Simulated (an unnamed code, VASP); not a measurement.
# MoSe2 in two plane-wave programs

Wanted: the spread between two codes on one cell, functional and k mesh. The cell is taken from a series of VASP runs on this material, whose earlier steps may have relaxed, scaled or displaced it; both programs get it as it stands.

Method: plane waves, with VASP 6.6.1 beside it; band structure at PBE with D3(BJ) and band structure at HSE06, in the unnamed code.

### 1. Set-up

The structure is hexagonal, space group P6_3/mmc (No. 194). The conventional cell has a = 3.275 Å, b = 3.275 Å, c = 12.697 Å, α = 90.00°, β = 90.00°, γ = 120.00°. Mo has 6 Se at 2.53 Å nearest. Nearest to Se lie 3 Mo at 2.53 Å. Farther neighbours and most contacts between anions are not listed.

### 2. VASP: band structure, PBE with D3(BJ)

The same path points are solved in both programs, so levels can be compared one by one.

Lines of VASP's logs that name or quote its potential files are left out.

Input file INCAR:

```
SYSTEM = MoSe2
PREC = Accurate
ENCUT = 400
EDIFF = 1E-06
NELM = 100
ISMEAR = 0
SIGMA = 0.05
LREAL = .FALSE.
ALGO = Normal
GGA = PE
IVDW = 12
NBANDS = 42
LASPH = .TRUE.
LORBIT = 11
LWAVE = .FALSE.
LCHARG = .FALSE.
KPAR = 4
```

Input file POSCAR:

```
MoSe2
1.0
    3.2752663999      0.0000000000      0.0000000000
   -1.6376332000      2.8364639065      0.0000000000
    0.0000000000      0.0000000000     12.6966344002
Mo Se
2 4
Direct
    0.3333333333      0.6666666667      0.2500000000
    0.6666666667      0.3333333333      0.7500000000
    0.3333333333      0.6666666667      0.6180149227
    0.6666666667      0.3333333333      0.1180149227
    0.3333333333      0.6666666667      0.8819850773
    0.6666666667      0.3333333333      0.3819850773
```

Input file KPOINTS:

```
Automatic mesh
0
Gamma
8 8 2
0 0 0
```

Input file KPOINTS_OPT:

```
Line mode
16
Line-mode
Reciprocal
  0.00000000   0.00000000   0.00000000 GAMMA
  0.50000000   0.00000000   0.00000000 M

  0.50000000   0.00000000   0.00000000 M
  0.33333333   0.33333333   0.00000000 K

  0.33333333   0.33333333   0.00000000 K
  0.00000000   0.00000000   0.00000000 GAMMA

  0.00000000   0.00000000   0.00000000 GAMMA
  0.00000000   0.00000000   0.50000000 A

  0.00000000   0.00000000   0.50000000 A
  0.50000000   0.00000000   0.50000000 L

  0.50000000   0.00000000   0.50000000 L
  0.33333333   0.33333333   0.50000000 H

  0.33333333   0.33333333   0.50000000 H
  0.00000000   0.00000000   0.50000000 A

  0.50000000   0.00000000   0.50000000 L
  0.50000000   0.00000000   0.00000000 M

  0.33333333   0.33333333   0.00000000 K
  0.33333333   0.33333333   0.50000000 H
```

PAW data sets: Mo_sv and Se (PBE family, release 64).

Started as:

```sh
> mpirun -np 4 vasp_std
```

Numbers of over 12 decimals in the logs are rounded to 6 here.

The log of the run:

```text
[banner, memory and clock lines left out]
running    4 mpi-ranks, on    1 nodes
 distrk:  each k-point on    1 cores,    4 groups
 distr:  one band on    1 cores,    1 groups

 POSCAR found type information on POSCAR MoSe
 POSCAR found :  2 types and       6 ions
 LDA part: xc-table for (Slater+PW92), standard interpolation
 POSCAR, INCAR and KPOINTS ok, starting setup
 FFT: planning ... GRIDC
 FFT: planning ... GRID_SOFT
 FFT: planning ... GRID
 WAVECAR not read
 entering main loop
       N       E                     dE             d eps       ncg     rms          rms(c)
DAV:   1     0.361284189398E+03    0.36128E+03   -0.24731E+04  1856   0.946E+02
DAV:   2    -0.256769665375E+02   -0.38696E+03   -0.37041E+03  2014   0.281E+02
DAV:   3    -0.415628140002E+02   -0.15886E+02   -0.15668E+02  2050   0.525E+01
DAV:   4    -0.417199823762E+02   -0.15717E+00   -0.15701E+00  2008   0.542E+00
DAV:   5    -0.417210897801E+02   -0.11074E-02   -0.11071E-02  1986   0.478E-01    0.252E+01
DAV:   6    -0.405219776768E+02    0.11991E+01   -0.61575E+00  1806   0.151E+01    0.741E+00
DAV:   7    -0.401901660391E+02    0.33181E+00   -0.40009E+00  1722   0.108E+01    0.670E+00
DAV:   8    -0.397906848499E+02    0.39948E+00   -0.54092E-01  1764   0.472E+00    0.165E+00
DAV:   9    -0.397947859393E+02   -0.41011E-02   -0.93151E-02  1972   0.127E+00    0.105E+00
DAV:  10    -0.397909883688E+02    0.37976E-02   -0.11584E-02  1816   0.616E-01    0.198E-01
DAV:  11    -0.397911571176E+02   -0.16875E-03   -0.74327E-04  2064   0.118E-01    0.716E-02
DAV:  12    -0.397911827932E+02   -0.25676E-04   -0.49279E-05  1840   0.282E-02    0.206E-02
DAV:  13    -0.397912024857E+02   -0.19693E-04   -0.32493E-05  1818   0.263E-02    0.219E-02
DAV:  14    -0.397912015301E+02    0.95562E-06   -0.48203E-06  1766   0.119E-02
   1 F= -.42677605E+02 E0= -.42677605E+02  d E =-.708129E-30
 Start KPOINTS_OPT (optional k-point list driver)
k-point batch [1-20\144]
       N       E                     dE             ncg
DAV:   1    -0.207134620053E+04   -0.21293E+05     1880
DAV:   2    -0.983060295380E+04   -0.77593E+04     2036
DAV:   3    -0.101491051575E+05   -0.31850E+03     2002
DAV:   4    -0.101523847086E+05   -0.32796E+01     1976
DAV:   5    -0.101524081826E+05   -0.23474E-01     1934
DAV:   6    -0.101524085002E+05   -0.31758E-03     2010
DAV:   7    -0.101524085060E+05   -0.58179E-05     1792
DAV:   8    -0.101524085062E+05   -0.16722E-06     1452
[...]
k-point batch [141-144\144]
       N       E                     dE             ncg
DAV:   1     0.286884388953E+05   -0.80125E+04      392
DAV:   2     0.271976995385E+05   -0.14907E+04      392
DAV:   3     0.271371442302E+05   -0.60555E+02      400
DAV:   4     0.271365772034E+05   -0.56703E+00      368
DAV:   5     0.271365734668E+05   -0.37366E-02      384
DAV:   6     0.271365734195E+05   -0.47323E-04      368
DAV:   7     0.271365734187E+05   -0.83965E-06      328
```

OUTCAR, selected parts (step 2):

```text
ion  position               nearest neighbor table
   1  0.333  0.667  0.250-   4 2.53   6 2.53   4 2.53   6 2.53   4 2.53   6 2.53
   2  0.667  0.333  0.750-   3 2.53   5 2.53   3 2.53   5 2.53   3 2.53   5 2.53
   3  0.333  0.667  0.618-   2 2.53   2 2.53   2 2.53
   4  0.667  0.333  0.118-   1 2.53   1 2.53   1 2.53
   5  0.333  0.667  0.882-   2 2.53   2 2.53   2 2.53
   6  0.667  0.333  0.382-   1 2.53   1 2.53   1 2.53

  LATTYP: Found a hexagonal cell.
 ALAT       =     3.2752663999
 C/A-ratio  =     3.8765196018

 Subroutine GETGRP returns: Found 24 space group operations
 (whereof 12 operations were pure point group operations)

The static configuration has the point symmetry D_3d.
 The point group associated with its full space group is D_6h.

 Found     20 irreducible k-points:

   k-points           NKPTS =     20   k-points in BZ     NKDIM =     20   number of bands    NBANDS=     42

   dimension x,y,z NGX =    24 NGY =   24 NGZ =   84
   dimension x,y,z NGXF=    48 NGYF=   48 NGZF=  168

   ENCUT  =  400.0 eV  29.40 Ry    5.42 a.u.   5.34  5.34 20.70*2*pi/ulx,y,z

   NELECT =      52.0000    total number of electrons

 k-points in reciprocal lattice and weights: Automatic mesh
   0.00000000  0.00000000  0.00000000       0.008
   0.12500000 -0.00000000  0.00000000       0.047
   0.25000000 -0.00000000  0.00000000       0.047
   0.37500000  0.00000000  0.00000000       0.047
   0.50000000 -0.00000000  0.00000000       0.023
   0.12500000  0.12500000  0.00000000       0.047
   0.25000000  0.12500000  0.00000000       0.094
   0.37500000  0.12500000  0.00000000       0.094
   0.25000000  0.25000000  0.00000000       0.047
[...]
0.25000000  0.25000000  0.50000000       0.047
   0.37500000  0.25000000  0.50000000       0.047

 average (electrostatic) potential at core
       1 -75.1680       2 -75.1680       3 -51.7603       4 -51.7603       5 -51.7603
       6 -51.7603

 E-fermi :   7.2052

 k-point     1 :       0.0000    0.0000    0.0000
  band No.  band energies     occupation
    ...
     22       5.2983      2.00000
     23       5.2983      2.00000
     24       5.5700      2.00000
     25       6.1187      2.00000
     26       6.7813      2.00000
     27       9.2387      0.00000
     28       9.2387      0.00000
     29       9.3306      0.00000
     30       9.3306      0.00000
     31       9.3761      0.00000
    ...

 k-point     2 :       0.1250   -0.0000    0.0000
  band No.  band energies     occupation
    ...
     22       4.9693      2.00000
     23       5.2283      2.00000
     24       5.6181      2.00000
     25       6.1884      2.00000
     26       6.3778      2.00000
     27       8.7160      0.00000
     28       8.8326      0.00000
     29       9.0079      0.00000
     30       9.0355      0.00000
     31       9.0357      0.00000
    ...

 k-point     3 :       0.2500   -0.0000    0.0000
  band No.  band energies     occupation
    ...
     22       4.9666      2.00000
     23       5.0734      2.00000
     24       5.4225      2.00000
     25       5.4536      2.00000
     26       5.5694      2.00000
     27       7.9055      0.00000
     28       8.4899      0.00000
     29       8.7360      0.00000
     30       8.8082      0.00000
     31       8.8114      0.00000
    ...

 Edisp (eV)   -2.88640

  Total       0.02575     0.02575     0.01001    -0.00000    -0.00000    -0.00000
  in kB       0.34974     0.34974     0.13591    -0.00000    -0.00000    -0.00000
  external pressure =        0.28 kB  Pullay stress =        0.00 kB

  energy-cutoff  :      400.00
  volume of cell :      117.95
      direct lattice vectors                 reciprocal lattice vectors
     3.275266400  0.000000000  0.000000000     0.305318676  0.176275820  0.000000000
    -1.637633200  2.836463907  0.000000000     0.000000000  0.352551639  0.000000000
     0.000000000  0.000000000 12.696634400     0.000000000  0.000000000  0.078761030

 POSITION                                       TOTAL-FORCE (eV/Angst)
 -----------------------------------------------------------------------------------
     -0.00000      1.89098      3.17416        -0.000000      0.000000      0.000000
      1.63763      0.94549      9.52248         0.000000     -0.000000      0.000000
     -0.00000      1.89098      7.84671        -0.000000     -0.000000     -0.009156
      1.63763      0.94549      1.49839         0.000000      0.000000     -0.009156
     -0.00000      1.89098     11.19824        -0.000000      0.000000      0.009156
      1.63763      0.94549      4.84992         0.000000      0.000000      0.009156
 -----------------------------------------------------------------------------------
    total drift:                               -0.000000      0.000000     -0.000000

  FREE ENERGIE OF THE ION-ELECTRON SYSTEM (eV)
  ---------------------------------------------------
  free  energy   TOTEN  =       -42.6776046925 eV

  energy  without entropy=      -42.6776046925  energy(sigma->0) =      -42.67760469

 total charge
# of ion       s       p       d       tot
------------------------------------------
    1        2.275   6.188   3.957  12.420
    2        2.275   6.188   3.957  12.420
    3        1.481   2.330   0.066   3.877
    4        1.481   2.330   0.066   3.877
    5        1.481   2.330   0.066   3.877
    6        1.481   2.330   0.066   3.877
--------------------------------------------------
tot         10.473  21.697   8.178  40.349

[... 3 further parts left out ...]
```

Spin-orbit coupling is off here; it would split degenerate levels.

### 3. The unnamed code: band structure, PBE with D3(BJ)

The unnamed code runs on its default PAW (the set named soft_2) files.

The same cell, functional, mesh and smearing now go to the unnamed code, which takes its cutoff from its data sets.

Input file input.yaml:

```yaml
crystal:
  lattice:
    - [3.2752663999, 0.0, 0.0]
    - [-1.6376332, 2.8364639065, 0.0]
    - [0.0, 0.0, 12.6966344002]
  atoms:
    - { symbol: Mo, position: [0.3333333333, 0.6666666667, 0.25] }
    - { symbol: Mo, position: [0.6666666667, 0.3333333333, 0.75] }
    - { symbol: Se, position: [0.3333333333, 0.6666666667, 0.6180149227] }
    - { symbol: Se, position: [0.6666666667, 0.3333333333, 0.1180149227] }
    - { symbol: Se, position: [0.3333333333, 0.6666666667, 0.8819850773] }
    - { symbol: Se, position: [0.6666666667, 0.3333333333, 0.3819850773] }
hamiltonian:
  xc: pbe
  pseudopotentials: { kind: paw }
  dispersion: d3bj
kpoints:
  mp_grid: { grid: [8, 8, 2] }
  band_path:
    path:
      - [0.0, 0.0, 0.0]
      - [0.13333, 0.0, 0.0]
      - [0.3, 0.0, 0.0]
      - [0.46667, 0.0, 0.0]
      - [0.46667, 0.06667, 0.0]
      - [0.41111, 0.17778, 0.0]
      - [0.35556, 0.28889, 0.0]
      - [0.28889, 0.28889, 0.0]
      - [0.17778, 0.17778, 0.0]
      - [0.06667, 0.06667, 0.0]
      - [0.0, 0.0, 0.03333]
      - [0.0, 0.0, 0.2]
      - [0.0, 0.0, 0.36667]
      - [0.0, 0.0, 0.5]
      - [0.16667, 0.0, 0.5]
      - [0.3, 0.0, 0.5]
      - [0.46667, 0.0, 0.5]
      - [0.46667, 0.06667, 0.5]
      - [0.41111, 0.17778, 0.5]
      - [0.35556, 0.28889, 0.5]
      - [0.28889, 0.28889, 0.5]
      - [0.17778, 0.17778, 0.5]
      - [0.06667, 0.06667, 0.5]
      - [0.5, 0.0, 0.46667]
      - [0.5, 0.0, 0.3]
      - [0.5, 0.0, 0.13333]
      - [0.33333, 0.33333, 0.0]
      - [0.33333, 0.33333, 0.16667]
      - [0.33333, 0.33333, 0.33333]
      - [0.33333, 0.33333, 0.5]
    npoints: 1
scf:
  occupations: { method: gaussian, width: 0.05 }
  n_extra_bands: 9
output:
  forces: true
  stress: true
  eigenvalues: true
  write_density: true
  write_potential: true
  elf: true
  volumetric_format: npy
```

Started as:

```sh
> dft run input.yaml --threads 4 --pin off --max-ram 9216MiB --backend cpu --events-out ev --progress --plain --runs-dir out
```

The log of the run:

```text
scf.n_extra_bands = 9 over 46 filled bands (N_el = 92.0): the run solves 55 bands
Engine: dft, aarch64-unknown-linux-gnu
Pseudopotentials: kind: paw
Pseudopotential: Mo, paw, valence charge 14, recommended cutoff 420 eV (normal), Mo.paw
Pseudopotential: Se, paw, valence charge 16, recommended cutoff 420 eV (normal), Se.paw
Functional definition: PBE
  parameter kappa = 0.804
  parameter beta = 0.066725
  exchange = pbe_x(kappa = kappa, mu = beta*pi^2/3)
  correlation = pbe_c(beta = beta)
Crystal: 6 atoms, lattice volume = 117.954 Å³
Basis set: ecut = 420 eV, 2347 PW (Γ), exchange–correlation on 48×48×180 points (8 copies of the dense FFT grid, shifted against one another)
Bands: 55, of which v1, the nominal top of the filled ones, is band 46 counted from 1 (45 counted from 0)
Symmetry: 24 space group operations
Space group: P63/mmc (ITA 194), of the structure as read, at distance tolerance 4.9e-5 Å
k-points: 20 of 128
Non-local potential: Mo, projectors of the file, l = 0: 3, l = 1: 2, l = 2: 2, l = 3: 1
Non-local potential: Se, projectors of the file, l = 0: 2, l = 1: 2, l = 2: 3, l = 3: 1
PAW form: soft (Blöchl's): semilocal exchange-correlation on the pseudo side does not see the compensation charge
PAW one-centre angular grid: Mo, 590 points (default); XC on 64 Gauss nodes
PAW one-centre angular grid: Se, 590 points (default); XC on 64 Gauss nodes
Initial density: superposition of atomic densities (neutral atoms: chi_scale 0, normalization atom), corrected by the library's trained network
Initial wavefunctions: pseudopotential atomic-orbital guess
Functional: x = pbe(κ = 0.804, μ = 0.219515), c = pbe(β = 0.066725)
SCF iter   1: F=—  HF=-31795.160728 eV  |F-HF|=—  |Δ(HF+E_count)|=         —  Δρ=5.16e-3  dr2=1.85e-2  ethr=1.77e-3  ⟨swp⟩=6.2  Hψ=3818  notcnv=0
preconditioner: auto → Resta (q_TF=auto, 2.618 Å⁻¹)  ε∞=7.1  [insulator: Δε(μ)=0.833 eV  Ē_g=8.272 eV  σ=0.050 eV  W_gap=1.00  n_scr=40 (ndim 8)  ℏωp=20.5 eV  f_vac=0.028  D(μ)=0.00/eV (n_scr^D=0)  ε∞_Penn≈7.1]
SCF iter   2: F=—  HF=-31795.168910 eV  |F-HF|=—  |Δ(HF+E_count)|=   8.18e-3  Δρ=2.92e-3  dr2=3.59e-3  ethr=2.01e-5  ⟨swp⟩=2.0  Hψ=1665  notcnv=0  defer=1
SCF iter   3: F=—  HF=-31795.171487 eV  |F-HF|=—  |Δ(HF+E_count)|=   2.58e-3  Δρ=1.60e-3  dr2=1.08e-3  ethr=3.90e-6  ⟨swp⟩=2.5  Hψ=1481  notcnv=0  defer=1
SCF iter   4: F=—  HF=-31795.172761 eV  |F-HF|=—  |Δ(HF+E_count)|=   1.27e-3  Δρ=1.07e-4  dr2=8.20e-6  ethr=1.17e-6  ⟨swp⟩=2.0  Hψ=1428  notcnv=0  defer=1
SCF iter   5: F=—  HF=-31795.172777 eV  |F-HF|=—  |Δ(HF+E_count)|=   1.63e-5  Δρ=5.21e-5  dr2=2.33e-6  ethr=8.91e-9  ⟨swp⟩=2.0  Hψ=1962  notcnv=0  defer=1
SCF iter   6: F=—  HF=-31795.172779 eV  |F-HF|=—  |Δ(HF+E_count)|=   1.93e-6  Δρ=1.56e-5  dr2=3.37e-7  ethr=2.54e-9  ⟨swp⟩=2.2  Hψ=1840  notcnv=0  defer=1
SCF iter   7: F=-31795.172780 eV  HF=-31795.172780 eV  |F-HF|=1.04e-8  |Δ(HF+E_count)|=   1.72e-7  Δρ=4.09e-6  dr2=3.73e-8  ethr=1.09e-10  ⟨swp⟩=12.4  Hψ=6890  notcnv=0
SCF 1 converged in 7 iterations: F = -31795.172780 eV  dr2 = 3.73e-8
  greatest PAW one-centre occupation: 1.000 electrons in one spin orbital (limit 2), on the Se atom at site 4 (counted from 0), in its partial waves of l = 2
NSCF: frozen V_eff on 30 k-points
SCF converged after 7 iterations
Free energy (F): -31795.172780 eV
Harris-Foulkes:  -31795.172780 eV  (|F-HF|=1.04e-8)
Internal energy: -31795.172780 eV  (E = F + TS)
E sigma→0 (E₀):  -31795.172780 eV
Fermi energy:    13.334411 eV
--- Per-component energies (eV) ---
  E_band       = -1586.363301
  E_kinetic    = 1360.898519
  E_local      = -11393.849669  (includes V_loc(G=0)·N_el)
  E_nonlocal   = -2095.719295
  E_hartree    = 5405.019738
  E_xc         = -786.689124
  E_vxc        = -854.728416  (∫ρ·V_xc dr)
  E_paw        = -14048.313400  (= ΣΔE_a)
  E_vpaw       = 587.006556  (= ΣTr[D̂ρ^β])
  E_aug_tail   = -0.002297  (compensation charges beyond the density's cutoff)
  E_ewald      = -10233.630123
  E_disp       = -2.887130  (pairwise vdW)
  E_smearing   = -0.000000  (= −TS)
  E_closure    = 0.000000  (closes the sum)
  Σ components = -31795.172780   (vs F -31795.172780, Δ=0.00e0)
--- Forces (eV/Å), atoms counted from 1 ---
  atom   1  Mo    -0.00000000     0.00000000     0.00000000
  atom   2  Mo     0.00000000    -0.00000000     0.00000000
  atom   3  Se     0.00000000     0.00000000     0.02954720
  atom   4  Se    -0.00000000    -0.00000000     0.02954720
  atom   5  Se     0.00000000     0.00000000    -0.02954720
  atom   6  Se    -0.00000000    -0.00000000    -0.02954720
  max |Σ_I F_I| component: 1.04e-17 eV/Å
--- Stress (GPa, compression-positive) ---
        0.079141       0.000000       0.000000
        0.000000       0.079141       0.000000
        0.000000       0.000000      -0.037791
  P = ⅓ Tr σ = 0.0402 GPa (0.402 kbar)
--- Band table (eV; the first three rows and the last of 20) ---
  k-point 0: bands = [... 42 lower, 11.4491, 11.7184, 12.2611, 12.9248, 15.3844, 15.3844, 15.4768, 15.4768, ... 5 higher]
  k-point 1: bands = [... 42 lower, 11.4168, 11.4168, 12.7654, 12.7654, 15.4010, 15.4010, 15.4010, 15.4010, ... 5 higher]
  k-point 2: bands = [... 42 lower, 11.3767, 11.7665, 12.3288, 12.5221, 14.8606, 14.9791, 15.1559, 15.1791, ... 5 higher]
  k-point 19: bands = [... 42 lower, 10.3821, 10.3821, 12.3870, 12.3870, 14.2320, 14.2320, 15.0547, 15.0547, ... 5 higher]
```

It took 3.6 s on 4 threads of Arm Neoverse V1, shared host; peak memory 0.51 GiB; 13 s of CPU time.

### 4. Comparison

Known differences besides the potentials themselves: the data sets hold 92 valence electrons in the unnamed code (default PAW (the set named soft_2) files) and 52 in VASP; the cutoff is 420 eV in the unnamed code and 400 eV in VASP. Total energies have different zeros and are not compared.

Compared:

| quantity | unnamed code | VASP | difference |
| --- | --- | --- | --- |
| pressure (GPa) | 0.04 | 0.03 | +0.01 |
| gap over the path points (eV) | 0.725 | 0.720 | +0.004 |

Levels at points of the path, from each program's valence-band top (eV; 4 filled, then empty):

| k (reciprocal lattice) | unnamed code | VASP |
| --- | --- | --- |
| 0.000 0.000 0.000 | -1.48 -1.21 -0.66 0.00 2.46 2.46 2.55 | -1.48 -1.21 -0.66 0.00 2.46 2.46 2.55 |
| 0.133 0.000 0.000 | -1.57 -1.16 -0.62 -0.46 1.85 2.02 2.22 | -1.57 -1.16 -0.62 -0.46 1.85 2.02 2.22 |
| 0.300 0.000 0.000 | -1.59 -1.56 -1.44 -1.32 1.14 1.57 1.85 | -1.60 -1.56 -1.45 -1.33 1.14 1.57 1.85 |
| 0.467 0.000 0.000 | -1.31 -1.21 -1.13 -0.88 1.55 1.62 1.75 | -1.31 -1.21 -1.13 -0.89 1.54 1.61 1.74 |
| 0.467 0.067 0.000 | -1.77 -1.50 -0.96 -0.72 1.57 1.63 1.80 | -1.78 -1.50 -0.96 -0.73 1.57 1.63 1.79 |
| 0.411 0.178 0.000 | -2.59 -2.07 -0.79 -0.53 1.40 1.55 2.03 | -2.59 -2.07 -0.80 -0.54 1.40 1.55 2.02 |
| 0.356 0.289 0.000 | -2.49 -2.27 -0.58 -0.33 1.19 1.24 1.52 | -2.49 -2.27 -0.59 -0.34 1.18 1.23 1.52 |
| 0.289 0.289 0.000 | -2.52 -2.12 -0.70 -0.46 1.21 1.43 1.59 | -2.52 -2.12 -0.70 -0.47 1.20 1.42 1.58 |
| 0.178 0.178 0.000 | -1.50 -1.50 -1.16 -1.08 0.72 1.68 1.69 | -1.50 -1.50 -1.16 -1.09 0.72 1.68 1.68 |
| 0.067 0.067 0.000 | -1.46 -1.16 -0.54 -0.34 2.01 2.06 2.20 | -1.47 -1.17 -0.54 -0.34 2.01 2.05 2.20 |

At this near-relaxed geometry the largest component of a force difference is 39 meV/Å. Among the levels compared at these points, filled levels agree within 8 meV and empty ones within 6 meV. The unnamed code's pressure holds a Pulay correction of 0.02 GPa; VASP's holds none.

### 5. Further runs

Further runs change the set-up of one program: the unnamed code's method, potentials or start, or VASP's data sets, cutoff or form of LDA. The table gives the unnamed code less VASP for each quantity, since a change that brings one quantity closer may part another.

| run | r.m.s. force difference (meV/Å) | pressure (GPa) | gap over the path points (eV) |
| --- | --- | --- | --- |
| as above | 18 | 0.012 | 0.0044 |
| unnamed code's all-electron LAPW method | 18 | 0.013 | 0.0058 |
| unnamed code's larger PAW set (cutoff 640 eV) | 18 | 0.021 | 0.0055 |
| norm-conserving potentials (cutoff 1170 eV) | 15 | 0.024 | -0.0047 |

Wall times of the further runs, in the table's order: the unnamed code 36 s, the unnamed code 7 s and the unnamed code 14 s, on 4 threads of Arm Neoverse V1, shared host.

(Continued in part 2 of 2.)

[Lines on the potential files, build, host, timing and source positions are cut from VASP's logs without a mark.]

[Logs are printed without paths, hosts, clocks, repeated set-up lines and the standing remarks that a program may print on its own settings, such as how far it seeks lower states.]

[Hosts, paths, dates, database ids (printed as entryN), source tags and the programs' standing remarks are cut or masked in the printed files.]
